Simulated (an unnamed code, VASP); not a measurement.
# NiO in two plane-wave programs

Aim: how closely do two programs agree when they are given the same cell, functional and k mesh? The cell is taken from a series of runs on this material, whose earlier steps may have relaxed, scaled, displaced or heated it; both programs get it as it stands.

Program: the unnamed code. Level of theory: plane waves, with VASP 6.6.1 beside it; PBE, DFT+U. Results are calculated unless marked as measured.

## 1. The structure

Symmetry: Fm-3m, No. 225, cubic system. Conventional cell: a = 4.268 Å, b = 4.268 Å, c = 4.268 Å, α = 90.00°, β = 90.00°, γ = 90.00°. Nearest to Ni lie 6 O at 2.13 Å. O has 6 Ni at 2.13 Å nearest. Farther neighbours and most contacts between anions are not listed.

## 2. The unnamed code: zone-centre phonons, PBE, DFT+U

The unnamed code runs on its default PAW (the set named soft_2) files.

Second derivatives magnify differences that forces hide, and they need a tight electronic threshold.

Contents of input.yaml:

```yaml
crystal:
  lattice:
    - [0.0, 2.133848716, 2.133848716]
    - [2.133848716, 0.0, 2.133848716]
    - [2.133848716, 2.133848716, 0.0]
  atoms:
    - { symbol: Ni, position: [0.0, 0.0, 0.0], spin: 1.91 }
    - { symbol: O, position: [0.5, 0.5, 0.5], spin: 0.21 }
kpoints:
  mp_grid: { grid: [10, 10, 10] }
hamiltonian:
  xc: pbe
  hubbard: { sites: [{ species: Ni, l: d, u_eff: 6.2 }] }
scf:
  occupations: { method: gaussian, width: 0.02 }
  convergence: { dr2_threshold: 1.0e-10 }
output:
  eigenvalues: true
  populations: true
magnetization:
  spin_polarized: true
phonons:
  method: dfpt
  dielectric: true
  rigid_motions: translations
```

The run is started by

```
dft run input.yaml --threads 4 --pin off --max-ram 7168MiB --backend cpu --events-out ev --progress --plain --runs-dir out
```

Numbers of over 12 decimals in the logs are rounded to 6 here.

What it wrote:

```text
Ni: projections on atomic orbitals take those of the free atom [Ne] 3s2 3p6 3d8 4s2, of charge +0.00 (hamiltonian.pseudopotentials.projection_atoms); the dataset's partial waves leave at most 1.6e-6 of an orbital's norm unspanned inside its sphere
O: projections on atomic orbitals take those of the free atom [He] 2s2 2p4, of charge +0.00 (hamiltonian.pseudopotentials.projection_atoms); the dataset's partial waves leave at most 1.9e-8 of an orbital's norm unspanned inside its sphere
Engine: dft, aarch64-unknown-linux-gnu
Pseudopotentials: kind: paw
Pseudopotential: Ni, paw, valence charge 18, recommended cutoff 420 eV (normal), Ni.paw
Pseudopotential: O, paw, valence charge 6, recommended cutoff 420 eV (normal), O.paw
Functional definition: PBE
  parameter kappa = 0.804
  parameter beta = 0.066725
  exchange = pbe_x(kappa = kappa, mu = beta*pi^2/3)
  correlation = pbe_c(beta = beta)
Crystal: 2 atoms, lattice volume = 19.432 Å³
Basis set: ecut = 420 eV, 339 PW (Γ), exchange–correlation on 48×48×48 points (8 copies of the dense FFT grid, shifted against one another)
Bands: 18, of which v1, the nominal top of the filled ones, is band 12 counted from 1 (11 counted from 0)
Symmetry: 48 space group operations
Space group: Fm-3m (ITA 225), of the structure as read, at distance tolerance 2.7e-5 Å
Magnetic group: BNS 225.116 (UNI 1618), of the structure as read, at distance tolerance 2.7e-5 Å
k-points: 47 of 1000
Non-local potential: Ni, projectors of the file, l = 0: 3, l = 1: 2, l = 2: 3, l = 3: 1
Non-local potential: O, projectors of the file, l = 0: 2, l = 1: 2, l = 2: 1
PAW form: soft (Blöchl's): semilocal exchange-correlation on the pseudo side does not see the compensation charge
PAW one-centre angular grid: Ni, 590 points (default); XC on 64 Gauss nodes
PAW one-centre angular grid: O, 110 points (default); XC on 64 Gauss nodes
Initial density: superposition of atomic densities (chi_scale 0.1, normalization cell, long waves kept (reshape's long-wave potential 0.00 eV rms))
Starting moments: Σ|m| = 2.12 μB on 2 of 2 sites
Initial wavefunctions: pseudopotential atomic-orbital guess
Functional: x = pbe(κ = 0.804, μ = 0.219515), c = pbe(β = 0.066725)
SCF 1 converged in 20 iterations: F = -6404.727589 eV  dr2 = 1.41e-11
  greatest PAW one-centre occupation: 1.002 electrons in one spin orbital (limit 2), on the Ni atom at site 0 (counted from 0), in its partial waves of l = 1
Symmetry: 8 space group operations
k-points: 144 of 1000
Initial density: read from a saved state, or passed on in memory by an earlier SCF of this step, an earlier step, the calling program or the single point that the run made first
Starting moments: Σ|m| = 2.12 μB on 2 of 2 sites; this step starts from the density that it was given
Initial wavefunctions: those read from a saved state, or passed on in memory by an earlier step or the calling program
a single point of the input's cell can leave the moments in the input for a lower state (scf.lower_state_search): this run first made a single point of its cell. This run's own SCFs start from the density of the state that the single point found, with the moments in the input. The single point stayed on the moments in the input.
k-points: 102 of 1000 (irreducible under 8 space group operations, time reversal used)
Stability of the state it starts from, as read at its close in the collinear treatment: not read negative (Ritz values of 1 − χ₀K, real part plus size of imaginary part, from 0.66 to 0.75, by its mixing steps under the symmetry group of the SCF that read it); its run was given moments
iter 1 solved again at ethr=2.76e-9 eV; its pass at ethr=3.10e-3 eV (dr2=6.63e-7 eV) is discarded
SCF iter   1: F=—  HF=-6404.727589 eV  |F-HF|=—  |Δ(HF+E_count)|=         —  Δρ=4.04e-7 (↑1.99e-7 ↓4.04e-7)  dr2=4.82e-12  dr2_m=1.58e-11  M=2.000 μB ∫|m|=2.009 μB  β_m=0.30  ethr=2.76e-9  ⟨swp⟩=3.9  Hψ=28096  notcnv=0
eigensolver tolerance schedule: the retry pair's looser diagonalisation over-reported the residual by 137719.63 of it (diagonalisation noise at 0.14 of the residual, at the tolerance the schedule requests for it); recorded, not acted on — ethr = c·dr2/N_el stays at c = 1.0e-1
preconditioner: auto → none  [insulator: Δε(μ)=1.937 eV  Ē_g=17.619 eV  σ=0.020 eV  W_gap=1.00  n_scr=8 (ndim 8)  ℏωp=33.7 eV  f_vac=0.000  D(μ)=0.00/eV (n_scr^D=0)  ε∞_Penn≈4.7]
SCF iter   2: F=-6404.727589 eV  HF=-6404.727589 eV  |F-HF|=9.09e-13  |Δ(HF+E_count)|=  3.67e-10  Δρ=3.08e-7 (↑1.40e-7 ↓3.08e-7)  dr2=5.21e-12  dr2_m=8.60e-12  M=2.000 μB ∫|m|=2.009 μB  ethr=1.00e-12  ⟨swp⟩=7.4  Hψ=18990  notcnv=0
SCF 2 converged in 2 iterations: F = -6404.727589 eV  dr2 = 5.21e-12
NSCF: frozen V_eff on 2 k-points
DFPT response loops at Γ: preconditioner auto → none (the input reference at scf.mixing.eps_inf says where Resta's filter doesn't serve); β = 0.30; Broyden in place of MSR1
── the response to a field inside a basis, on 10×10×10 k-points: an SCF that follows is theirs, and a resumed run solves both again ──
Bands: 14, of which v1, the nominal top of the filled ones, is band 12 counted from 1 (11 counted from 0)
k-points: 110 of 1000 (irreducible under 12 space group operations)
Initial density: handed on by an earlier stage of this run
Initial wavefunctions: pseudopotential atomic-orbital guess (no wavefunctions were taken with the density)
Eigensolver: Dense (220 Hₖ)
SCF iter   1: F=—  HF=-6404.732675 eV  |F-HF|=—  |Δ(HF+E_count)|=         —  Δρ=5.01e-4 (↑5.01e-4 ↓4.35e-4)  dr2=3.20e-5  dr2_m=3.89e-6  M=2.000 μB ∫|m|=2.009 μB  β_m=0.30  ethr=1.00e-1
preconditioner: auto → none  [insulator: Δε(μ)=2.192 eV  Ē_g=11.204 eV  σ=0.020 eV  W_gap=1.00  n_scr=8 (ndim 8)  ℏωp=33.7 eV  f_vac=0.000  D(μ)=0.00/eV (n_scr^D=0)  ε∞_Penn≈10.0]
SCF iter   2: F=—  HF=-6404.732661 eV  |F-HF|=—  |Δ(HF+E_count)|=   1.40e-5  Δρ=4.47e-4 (↑4.47e-4 ↓3.90e-4)  dr2=4.97e-5  dr2_m=1.65e-6  M=2.000 μB ∫|m|=2.009 μB  β_m=0.54  ethr=1.33e-7
SCF iter   3: F=—  HF=-6404.732693 eV  |F-HF|=—  |Δ(HF+E_count)|=   3.16e-5  Δρ=5.26e-4 (↑3.07e-4 ↓5.26e-4)  dr2=9.87e-5  dr2_m=2.70e-6  M=2.000 μB ∫|m|=2.009 μB  β_m=0.42  ethr=1.33e-7
SCF iter   4: F=—  HF=-6404.732665 eV  |F-HF|=—  |Δ(HF+E_count)|=   2.80e-5  Δρ=4.83e-5 (↑4.83e-5 ↓3.27e-5)  dr2=3.22e-7  dr2_m=8.97e-8  M=2.000 μB ∫|m|=2.009 μB  β_m=0.44  ethr=1.33e-7
SCF iter   5: F=—  HF=-6404.732665 eV  |F-HF|=—  |Δ(HF+E_count)|=   1.58e-7  Δρ=2.33e-5 (↑2.33e-5 ↓1.98e-5)  dr2=6.40e-8  dr2_m=4.49e-8  M=2.000 μB ∫|m|=2.009 μB  β_m=0.65  ethr=1.34e-9
SCF iter   6: F=—  HF=-6404.732665 eV  |F-HF|=—  |Δ(HF+E_count)|=   6.48e-8  Δρ=4.78e-6 (↑1.83e-6 ↓4.78e-6)  dr2=1.69e-9  dr2_m=1.86e-9  M=2.000 μB ∫|m|=2.009 μB  β_m=0.82  ethr=2.67e-10
SCF iter   7: F=—  HF=-6404.732665 eV  |F-HF|=—  |Δ(HF+E_count)|=  7.08e-10  Δρ=1.60e-6 (↑1.66e-7 ↓1.60e-6)  dr2=3.85e-10  dr2_m=1.21e-10  M=2.000 μB ∫|m|=2.009 μB  β_m=0.91  ethr=7.03e-12
SCF iter   8: F=-6404.732665 eV  HF=-6404.732665 eV  |F-HF|=1.82e-12  |Δ(HF+E_count)|=  2.64e-11  Δρ=8.98e-8 (↑8.98e-8 ↓7.62e-8)  dr2=4.64e-14  dr2_m=1.22e-12  M=2.000 μB ∫|m|=2.009 μB  ethr=1.60e-12
SCF 1 converged in 8 iterations: F = -6404.732665 eV  dr2 = 4.64e-14
DFPT response loops at Γ: mixed as the last ones told, above
SCF converged after 2 iterations
Magnetization: 2.0000 μB (13.0000 up, 11.0000 down)
Absolute magnetization: 2.0076 μB (∫|ρ↑−ρ↓|, with the PAW one-centre terms)
Spin contamination: 0.0015 ħ² per cell (⟨S²⟩ above its minimum at these occupations)
Per-site moments (μB) at R_I (Å): [(1.736679, 0.880213), (0.192495, 0.880213)]
Free energy (F): -6404.727589 eV
Harris-Foulkes:  -6404.727589 eV  (|F-HF|=9.09e-13)
Internal energy: -6404.727589 eV  (E = F + TS)
E sigma→0 (E₀):  -6404.727589 eV
Fermi energy:    13.379375 eV
--- Per-component energies (eV) ---
  E_band       = -385.860204
  E_kinetic    = 447.885939
  E_local      = -4094.953421  (includes V_loc(G=0)·N_el)
  E_nonlocal   = 689.555845
  E_hartree    = 1678.125769
  E_xc         = -155.480365
  E_vxc        = -199.360781  (∫ρ·V_xc dr)
  E_hubbard    = 0.715985  (on-site DFT+U / exact-exchange correction)
  E_vhub       = -24.091208  (the Hubbard potential's part of the band-sum identity)
  E_paw        = -1788.915794  (= ΣΔE_a)
  E_vpaw       = -561.150883  (= ΣTr[D̂ρ^β])
  E_aug_tail   = 0.002802  (compensation charges beyond the density's cutoff)
  E_ewald      = -3181.664350
  E_smearing   = -0.000000  (= −TS)
  E_closure    = -0.000000  (closes the sum)
  Σ components = -6404.727589   (vs F -6404.727589, Δ=0.00e0)
--- Band table (eV; the first three rows and the last of 204) ---
  k-point 0 ↑: bands = [... 8 lower, 6.8598, 6.8598, 10.9389, 10.9389, 10.9389, 14.3478, 30.6675, 31.3595, ... 2 higher]
  k-point 1 ↑: bands = [... 8 lower, 6.8913, 6.8913, 10.3181, 11.1007, 11.1007, 15.1124, 28.4080, 30.9143, ... 2 higher]
  k-point 2 ↑: bands = [... 8 lower, 7.0079, 7.0079, 9.4348, 11.4959, 11.4959, 16.5077, 25.9224, 29.4982, ... 2 higher]
  k-point 101 ↓: bands = [... 8 lower, 9.0448, 9.5785, 9.9103, 15.3842, 15.8403, 21.2908, 23.7643, 24.0085, ... 2 higher]
Occupation matrices written to <dir>
--- Phonons (Γ-DFPT): 2 representative perturbations + reference, on 102 of 1000 k-points (Σ response iterations 19) ---
  k mesh reduced under 8 symmetry operations, with k and −k counted as one. Each operation leaves every solved perturbation unchanged. A smaller set is not considered because the run has a Hubbard term
  ASR residual: 1.665e-4 → 0.000e0 eV/Å²; symmetrization residual: 1.584e-7 eV/Å²
  ASR residual per site (eV/Å²): 1.49e-5 1.67e-4
  Γ frequencies (cm⁻¹): 0.00 0.00 0.00 297.85 297.85 297.85
  ε∞ (high-frequency dielectric tensor):
        5.272676    -0.000000     0.000000
       -0.000000     5.272676    -0.000000
        0.000000    -0.000000     5.272676
  ε⁰ (static dielectric tensor: ions relaxed, cell fixed):
       17.955090    -0.000000     0.000000
       -0.000000    17.955090    -0.000000
        0.000000    -0.000000    17.955090
  ε⁰ − ε∞ (ionic part):
       12.682415    -0.000000     0.000000
       -0.000000    12.682415    -0.000000
        0.000000    -0.000000    12.682415
  softest optical mode at Γ: 297.85 cm⁻¹; the repairs (sum rule, projections) moved no ω² at Γ by more than (1.69 cm⁻¹)²
  Born effective charges Z* (e; rows j = field, columns β = displacement):
    site 0:
         2.36349   -0.00000    0.00000
         0.00000    2.36349    0.00000
        -0.00000    0.00000    2.36349
    site 1:
        -2.36349    0.00000   -0.00000
        -0.00000   -2.36349   -0.00000
         0.00000   -0.00000   -2.36349
  Z* charge neutrality: 1.057e-3 e pre-enforcement
  solved inside a basis spanned on kpoints, on 10×10×10 k-points, its susceptibility summed on 14×14×14: ε∞ is read to err by 1.3e-2, Z* by 1.9e-2 e (field_mesh: kpoints solves on kpoints); Z* is corrected for what the basis lacks
  optical modes at Γ without the LO–TO term, one row a degenerate level:
      ω (cm⁻¹)  modes    IR ((D/Å)²/amu)
        297.85      3            30.7528
  optical modes at Γ + LO–TO along q̂ = [1.0000, 0.0000, 0.0000]:
      ω (cm⁻¹)  modes    IR ((D/Å)²/amu)
        297.85      2            20.5019
        549.64      1            10.2509
  optical modes at Γ + LO–TO along q̂ = [0.0000, 1.0000, 0.0000]:
      ω (cm⁻¹)  modes    IR ((D/Å)²/amu)
        297.85      2            20.5019
        549.64      1            10.2509
  optical modes at Γ + LO–TO along q̂ = [0.0000, 0.0000, 1.0000]:
      ω (cm⁻¹)  modes    IR ((D/Å)²/amu)
        297.85      2            20.5019
        549.64      1            10.2509
--- Löwdin populations: 2 sites ---
  site symbol       q [e]    m [muB]
     0     Ni     16.7775     1.7453
     1      O      7.0971     0.2495
  spilling = 0.005227 (of n_electrons = 24.000000)
```

Elapsed: 88 s, on 4 threads of Arm Neoverse N1, shared host; peak memory 0.94 GiB.

[end of part 1 of 2]

[Lines on the potential files, build, host, timing and source positions are cut from VASP's logs without a mark.]

[Logs are printed without paths, hosts, clocks, repeated set-up lines and the standing remarks that a program may print on its own settings, such as how far it seeks lower states.]

[Hosts, paths, dates, database ids (printed as entryN), source tags and the programs' standing remarks are cut or masked in the printed files.]

[VASP runs that did not converge can be left out without a line of their own.]
